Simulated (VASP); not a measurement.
# LaAs in VASP: a series of runs

The runs below take LaAs through single point, with PBEsol.

Program: VASP 6.6.1. These are calculated values, not measurements. Logs are shortened: lines on timing, memory, paths and dates and some standing lists are left out, and cuts for length are marked.

## Step 1: The cell of the first run

Symmetry: Fm-3m, No. 225, cubic system. The conventional cell has a = 6.151 Å, b = 6.151 Å, c = 6.151 Å, α = 90.00°, β = 90.00°, γ = 90.00°. Within 4.0 Å of La (site symmetry m-3m) lie 6 As at 3.08 Å. As (site symmetry m-3m) has 6 La at 3.08 Å within 4.0 Å.

## Step 2: Single point, PBEsol

INCAR reads:

```
  PREC = Accurate
  ENCUT = 520
  EDIFF = 1E-6
  ISMEAR = -1
  SIGMA = 0.1
  LREAL = F
  LASPH = T
  NELM = 80
  ALGO = Normal
  ISIF = 2
  LWAVE = F
  LCHARG = F
  GGA = PS
  NBANDS = 15
```

KPOINTS reads:

```
regular mesh
0
Gamma
  10 10 10
```

POSCAR reads:

```
LaAs
1.0
    0.0000000000      3.0755000000      3.0755000000
    3.0755000000      0.0000000000      3.0755000000
    3.0755000000      3.0755000000      0.0000000000
La As
1 1
Direct
    0.5000000000      0.5000000000      0.5000000000
    0.0000000000      0.0000000000      0.0000000000
```

Potentials or basis: VASP PAW PBE potentials, release 64 (La, As).

Launch:

```bash
> cat potpaw_PBE.64/La/POTCAR potpaw_PBE.64/As/POTCAR > POTCAR
> mpirun -np 1 vasp_std > vasp.out
```

OUTCAR:

```text
PREC = Accurate
   ENCUT = 520
   EDIFF = 1E-6
   ISMEAR = -1
   LREAL = F
   LASPH = T
   NELM = 80
   ISIF = 2
   GGA = PS

 ion  position               nearest neighbor table
   1  0.500  0.500  0.500-   2 3.08   2 3.08   2 3.08   2 3.08   2 3.08   2 3.08
   2  0.000  0.000  0.000-   1 3.08   1 3.08   1 3.08   1 3.08   1 3.08   1 3.08

  LATTYP: Found a face centered cubic cell.
 ALAT       =     6.1510000000

  Lattice vectors:

 A1 = (   0.0000000000,   3.0755000000,   3.0755000000)
 A2 = (   3.0755000000,   0.0000000000,   3.0755000000)
 A3 = (   3.0755000000,   3.0755000000,   0.0000000000)

Analysis of symmetry for initial positions (statically):
=====================================================================
 Subroutine PRICEL returns:
 Original cell was already a primitive cell.

 Routine SETGRP: Setting up the symmetry group for a
 face centered cubic supercell.

 Subroutine GETGRP returns: Found 48 space group operations
 (whereof 48 operations were pure point group operations)
 out of a pool of 48 trial point group operations.

The static configuration has the point symmetry O_h .

Analysis of symmetry for dynamics (positions and initial velocities):
=====================================================================
 Subroutine PRICEL returns:
 Original cell was already a primitive cell.

 Routine SETGRP: Setting up the symmetry group for a
 face centered cubic supercell.

 Subroutine GETGRP returns: Found 48 space group operations
 (whereof 48 operations were pure point group operations)
 out of a pool of 48 trial point group operations.

The dynamic configuration has the point symmetry O_h .

 Subroutine INISYM returns: Found 48 space group operations
 (whereof 48 operations are pure point group operations),
 and found     1 'primitive' translations

----------------------------------------------------------------------------------------

                                     Primitive cell

  volume of cell :      58.1805

  direct lattice vectors                    reciprocal lattice vectors
     0.000000000  3.075500000  3.075500000    -0.162575191  0.162575191  0.162575191
     3.075500000  0.000000000  3.075500000     0.162575191 -0.162575191  0.162575191
     3.075500000  3.075500000  0.000000000     0.162575191  0.162575191 -0.162575191

  length of vectors
     4.349413811  4.349413811  4.349413811     0.281588491  0.281588491  0.281588491

  position of ions in fractional coordinates (direct lattice)
     0.500000000  0.500000000  0.500000000
     0.000000000  0.000000000  0.000000000

  ion indices of the primitive-cell ions
   primitive index   ion index
                 1           1
                 2           2

----------------------------------------------------------------------------------------

 KPOINTS: regular mesh

Automatic generation of k-mesh.
 Grid dimensions read from file:
 generate k-points for:   10   10   10

 Generating k-lattice:

  Cartesian coordinates                     Fractional coordinates (reciprocal lattice)
    -0.016257519  0.016257519  0.016257519     0.100000000  0.000000000  0.000000000
     0.016257519 -0.016257519  0.016257519     0.000000000  0.100000000  0.000000000
     0.016257519  0.016257519 -0.016257519     0.000000000  0.000000000  0.100000000

  Length of vectors
     0.028158849  0.028158849  0.028158849

  Shift w.r.t. Gamma in fractional coordinates (k-lattice)
     0.000000000  0.000000000  0.000000000

 Subroutine IBZKPT returns following result:
 ===========================================

 Found     47 irreducible k-points:

 Following reciprocal coordinates:
            Coordinates               Weight
  0.000000  0.000000  0.000000      1.000000
  0.100000  0.000000  0.000000      8.000000
  0.200000  0.000000  0.000000      8.000000
  0.300000  0.000000  0.000000      8.000000
  0.400000  0.000000  0.000000      8.000000
  0.500000  0.000000  0.000000      4.000000
[... 16 lines left out ...]
  0.300000  0.300000  0.000000      6.000000
  0.400000  0.300000  0.000000     24.000000
 [... further k-points ...]
   k-points           NKPTS =     47   k-points in BZ     NKDIM =     47   number of bands    NBANDS=     15
   number of dos      NEDOS =    301   number of ions     NIONS =      2
   total plane-waves  NPLWV =  32768
   dimension x,y,z NGX =    32 NGY =   32 NGZ =   32
   dimension x,y,z NGXF=    64 NGYF=   64 NGZF=   64
   ions per type =               1   1
   NGX,Y,Z   is equivalent  to a cutoff of  12.23, 12.23, 12.23 a.u.
   NGXF,Y,Z  is equivalent  to a cutoff of  24.46, 24.46, 24.46 a.u.
 SYSTEM =  unknown system
   PREC   = accura    normal or accurate (medium, high low for compatibility)
   ISTART =      0    job   : 0-new  1-cont  2-samecut
   ICHARG =      2    charge: 1-file 2-atom 10-const
   ISPIN  =      1    spin polarized calculation?
   LNONCOLLINEAR =      F non collinear calculations
   LSORBIT =      F    spin-orbit coupling
   LASPH  =      T    aspherical Exc in radial PAW
   ENCUT  =  520.0 eV  38.22 Ry    6.18 a.u.   8.09  8.09  8.09*2*pi/ulx,y,z
   NELM   =     80;   NELMIN=  2; NELMDL= -5     # of ELM steps
   EDIFF  = 0.1E-05   stopping-criterion for ELM
   LREAL  =      F    real-space projection
   EDIFFG = 0.1E-04   stopping-criterion for IOM
   NSW    =      0    number of steps for IOM
   IBRION =     -1    ionic relax: 0-MD 1-quasi-New 2-CG
   NFREE  =      0    steps in history (QN), initial steepest desc. (CG)
   ISIF   =      2    stress and relaxation
   ISYM   =      2    0-nonsym 1-usesym 2-fastsym
   POTIM  = 0.5000    time-step for ionic-motion
   TEBEG  =    0.0;   TEEND  =   0.0 temperature during run
   PSTRESS=    0.0 pullay stress
   NELECT =      16.0000    total number of electrons
   NUPDOWN=      -1.0000    fix difference up-down
   EMIN   =  10.00;   EMAX   =-10.00  energy-range for DOS
   EFERMI =   0.00;   METHOD = LEGACY
   ISMEAR =    -1;   SIGMA  =   0.10  broadening in eV -4-tet -1-fermi 0-gaus
   EFERMI_NEDOS =   21; number of points for ismear=-14 and -15
   IALGO  =     38    algorithm
   IMIX   =      4    mixing-type and parameters
     AMIX     =   0.40;   BMIX     =  1.00
     AMIX_MAG =   1.60;   BMIX_MAG =  1.00
  volume/ion in A,a.u.               =      29.09       196.31
  Fermi-wavevector in a.u.,A,eV,Ry     =   1.064606  2.011814 15.420665  1.133387
  Thomas-Fermi vector in A             =   2.200131
   LORBIT       =      0    0 simple, 1 ext, 2 COOP (PROOUT), +10 PAW based schemes
   GGA     = PS    functional components
   LHFCALC =     F    Hartree Fock is set to
   AEXX    =    0.0000 exact exchange contribution
   IVDW    =     0    specifies the selected vdW correction
   LEPSILON=     F    determine dielectric tensor
   LRPA    =     F    only Hartree local field effects (RPA)
 non-spin polarized calculation
  energy-cutoff  :      520.00
  volume of cell :       58.18
 maximum number of plane-waves:      1588
   NGX = 17   NGY = 17   NGZ = 17

 number of electron      16.0000001 magnetization

 Free energy of the ion-electron system (eV)
  ---------------------------------------------------
  ext. energy  EPLUGINS =         0.00000000
  ---------------------------------------------------
  free energy    TOTEN  =       -13.53296542 eV

  energy without entropy =      -13.52414802  energy(sigma->0) =      -13.52855672

 E-fermi :   5.9212     XC(G=0):  -9.7784

 val. band max:        5.8167578780   @ k =   0.1000   0.1000   0.0000
 cond. band min:       5.9898407217   @ k =   0.0000   0.0000   0.0000
 fundamental gap:      0.1730828437
 Fermi energy:         5.9211560033

 k-point     1 :       0.0000    0.0000    0.0000
  band No.  band energies     occupation
      1     -26.1453      2.00000
      2      -9.7036      2.00000
      3      -9.7036      2.00000
      4      -9.7036      2.00000
      5      -4.0113      2.00000
      6       5.9898      0.66947
      7       5.9898      0.66947
      8       5.9898      0.66947
      9       7.4797      0.00000
     10       7.4797      0.00000
     11       7.4797      0.00000
     12       8.3202      0.00000
     13       8.3844      0.00000
     14       8.3844      0.00000
     15       8.8519      0.00000

 k-point     2 :       0.1000    0.0000    0.0000
  band No.  band energies     occupation
      1     -26.1417      2.00000
      2      -9.7697      2.00000
      3      -9.7070      2.00000
      4      -9.7070      2.00000
      5      -3.8884      2.00000
      6       5.4474      1.98263
      7       5.6742      1.84390
      8       5.6742      1.84390
      9       7.4919      0.00000
     10       7.6162      0.00000
     11       7.6162      0.00000
     12       8.4547      0.00000
     13       8.5298      0.00000
     14       8.5298      0.00000
     15       8.8531      0.00000

 k-point     3 :       0.2000    0.0000    0.0000
  band No.  band energies     occupation
      1     -26.1321      2.00000
      2      -9.9336      2.00000
      3      -9.7159      2.00000
      4      -9.7159      2.00000
      5      -3.5667      2.00000
      6       4.4594      2.00000
      7       5.0963      1.99948
      8       5.0963      1.99948
      9       7.5373      0.00000
     10       7.9312      0.00000
     11       7.9312      0.00000
     12       8.6450      0.00000
     13       8.6602      0.00000
     14       8.6602      0.00000
     15       8.8562      0.00000
[... 343 lines left out ...]
 k-point    23 :       0.3000    0.3000    0.0000
  band No.  band energies     occupation
      1     -26.1121      2.00000
      2     -10.0321      2.00000
      3      -9.8131      2.00000
      4      -9.8131      2.00000
      5      -3.4447      2.00000
      6       3.7843      2.00000
      7       5.5725      1.94062
      8       5.5725      1.94062
      9       6.1135      0.25499
     10       8.5448      0.00000
     11       8.5778      0.00000
     12       8.5778      0.00000
     13       8.6108      0.00000
     14       8.7348      0.00000
     15       9.1107      0.00000

 k-point    24 :       0.4000    0.3000    0.0000
  band No.  band energies     occupation
      1     -26.1045      2.00000
      2     -10.0884      2.00000
      3      -9.8456      2.00000
      4      -9.8294      2.00000
      5      -3.4208      2.00000
      6       3.9489      2.00000
      7       5.1564      1.99905
      8       5.4111      1.98788
      9       6.3398      0.02994
     10       8.5610      0.00000
     11       8.5920      0.00000
     12       8.6399      0.00000
     13       8.6449      0.00000
     14       8.7651      0.00000
     15       8.9801      0.00000

 [... further k-points ...]

------------------------ aborting loop because EDIFF is reached ----------------------------------------

  FORCE on cell =-STRESS in cart. coord.  units (eV):
  Direction    XX          YY          ZZ          XY          YZ          ZX
  --------------------------------------------------------------------------------------
  -------------------------------------------------------------------------------------
  Total       -0.4955085     -0.4955085     -0.4955085      0.0000000      0.0000000     -0.0000000
  in kB      -13.6453454    -13.6453454    -13.6453454      0.0000000      0.0000000     -0.0000000
  external PRESSURE =     -13.6453454 kB  Pullay stress =       0.0000000 kB

 VOLUME and BASIS-vectors are now :
 -----------------------------------------------------------------------------
  energy-cutoff  :      520.00
  volume of cell :       58.18
      direct lattice vectors                 reciprocal lattice vectors
     0.000000000  3.075500000  3.075500000    -0.162575191  0.162575191  0.162575191
     3.075500000  0.000000000  3.075500000     0.162575191 -0.162575191  0.162575191
     3.075500000  3.075500000  0.000000000     0.162575191  0.162575191 -0.162575191

 POSITION                                       TOTAL-FORCE (eV/Angst)
 -----------------------------------------------------------------------------------
      3.07550      3.07550      3.07550         0.000000      0.000000      0.000000
      0.00000      0.00000      0.00000        -0.000000     -0.000000      0.000000
 -----------------------------------------------------------------------------------
    total drift:                                0.000000     -0.000000      0.000000

  FREE ENERGIE OF THE ION-ELECTRON SYSTEM (eV)
  ---------------------------------------------------
  free  energy   TOTEN  =       -13.5329654235 eV

  energy  without entropy=      -13.5241480177  energy(sigma->0) =      -13.52855672
```

Run time: 47 s. Hardware: 1 thread of Intel Xeon Platinum 8488C (Sapphire Rapids), shared host; peak memory 0.22 GiB.

Results:

| Property | Result |
| --- | --- |
| Free energy | -13.5330 eV |
| Pressure | -1.4 GPa |
| Band gap on the k mesh | zero (bands 8 and 9 overlap by 0.30 eV) |

Caveat: semilocal functionals underestimate gaps, and a narrow one can read as zero; the PAW data sets were made with another functional, which shifts forces and pressure a little; spin-orbit coupling is left out, which moves the levels of the heavy elements.

## Step 3: Single point, PBEsol

INCAR reads:

```
PREC = Accurate ; ENCUT = 520
EDIFF = 1E-6 ; ISMEAR = -1
SIGMA = 0.1 ; LREAL = F
LASPH = T ; NELM = 60
ALGO = Normal ; ISIF = 2
LWAVE = F ; LCHARG = F
GGA = PS ; NBANDS = 15
```

KPOINTS reads:

```
Automatic mesh
0
Gamma
  10 10 10
```

POSCAR reads:

```
LaAs
1.0
    0.1025166667      3.1267583333      3.1267583333
    3.1267583333      0.1025166667      3.1267583333
    3.1267583333      3.1267583333      0.1025166667
La As
1 1
Direct
    0.5000000000      0.5000000000      0.5000000000
    0.0000000000      0.0000000000      0.0000000000
```

Potentials or basis: VASP PAW PBE potentials, release 64 (La, As).

Launch:

```bash
> cat potpaw_PBE.64/La/POTCAR potpaw_PBE.64/As/POTCAR > POTCAR
> mpirun -np 1 vasp_std > vasp.out
```

Run time: 2.3 min. Hardware: 1 thread of Intel Xeon Platinum 8488C (Sapphire Rapids), shared host; peak memory 0.3 GiB.

Results (log left out):

```yaml
Free_energy: -13.5153 eV
Pressure: -1.4 GPa
Band_gap_on_the_k_mesh: zero (bands 8 and 9 overlap by 0.30 eV)
```

Stress tensor (GPa, compression positive):
```
-1.39 -1.03 -1.03
-1.03 -1.39 -1.03
-1.03 -1.03 -1.39
```

Levels at points of the mesh, in eV from the Fermi level:
| k point | band 6 | band 7 | band 8 | band 9 | band 10 | band 11 |
| --- | --- | --- | --- | --- | --- | --- |
| (0.00, 0.00, 0.00) | -0.08 | 0.13 | 0.13 | 1.24 | 1.67 | 1.67 |
| (0.50, 0.00, 0.00) | -3.27 | -1.99 | -1.69 | 2.25 | 2.51 | 2.54 |
| (0.50, 0.50, 0.00) | -1.22 | -0.33 | -0.27 | -0.17 | 2.64 | 2.67 |
| (0.50, 0.50, 0.50) | -3.29 | -1.59 | -1.59 | 2.20 | 2.55 | 2.55 |

Caveat: semilocal functionals underestimate gaps, and a narrow one can read as zero; the PAW data sets were made with another functional, which shifts forces and pressure a little; spin-orbit coupling is left out, which moves the levels of the heavy elements.

[end of part 1 of 2]

The gap in the log of VASP goes by the Fermi energy; the results here count the filled bands.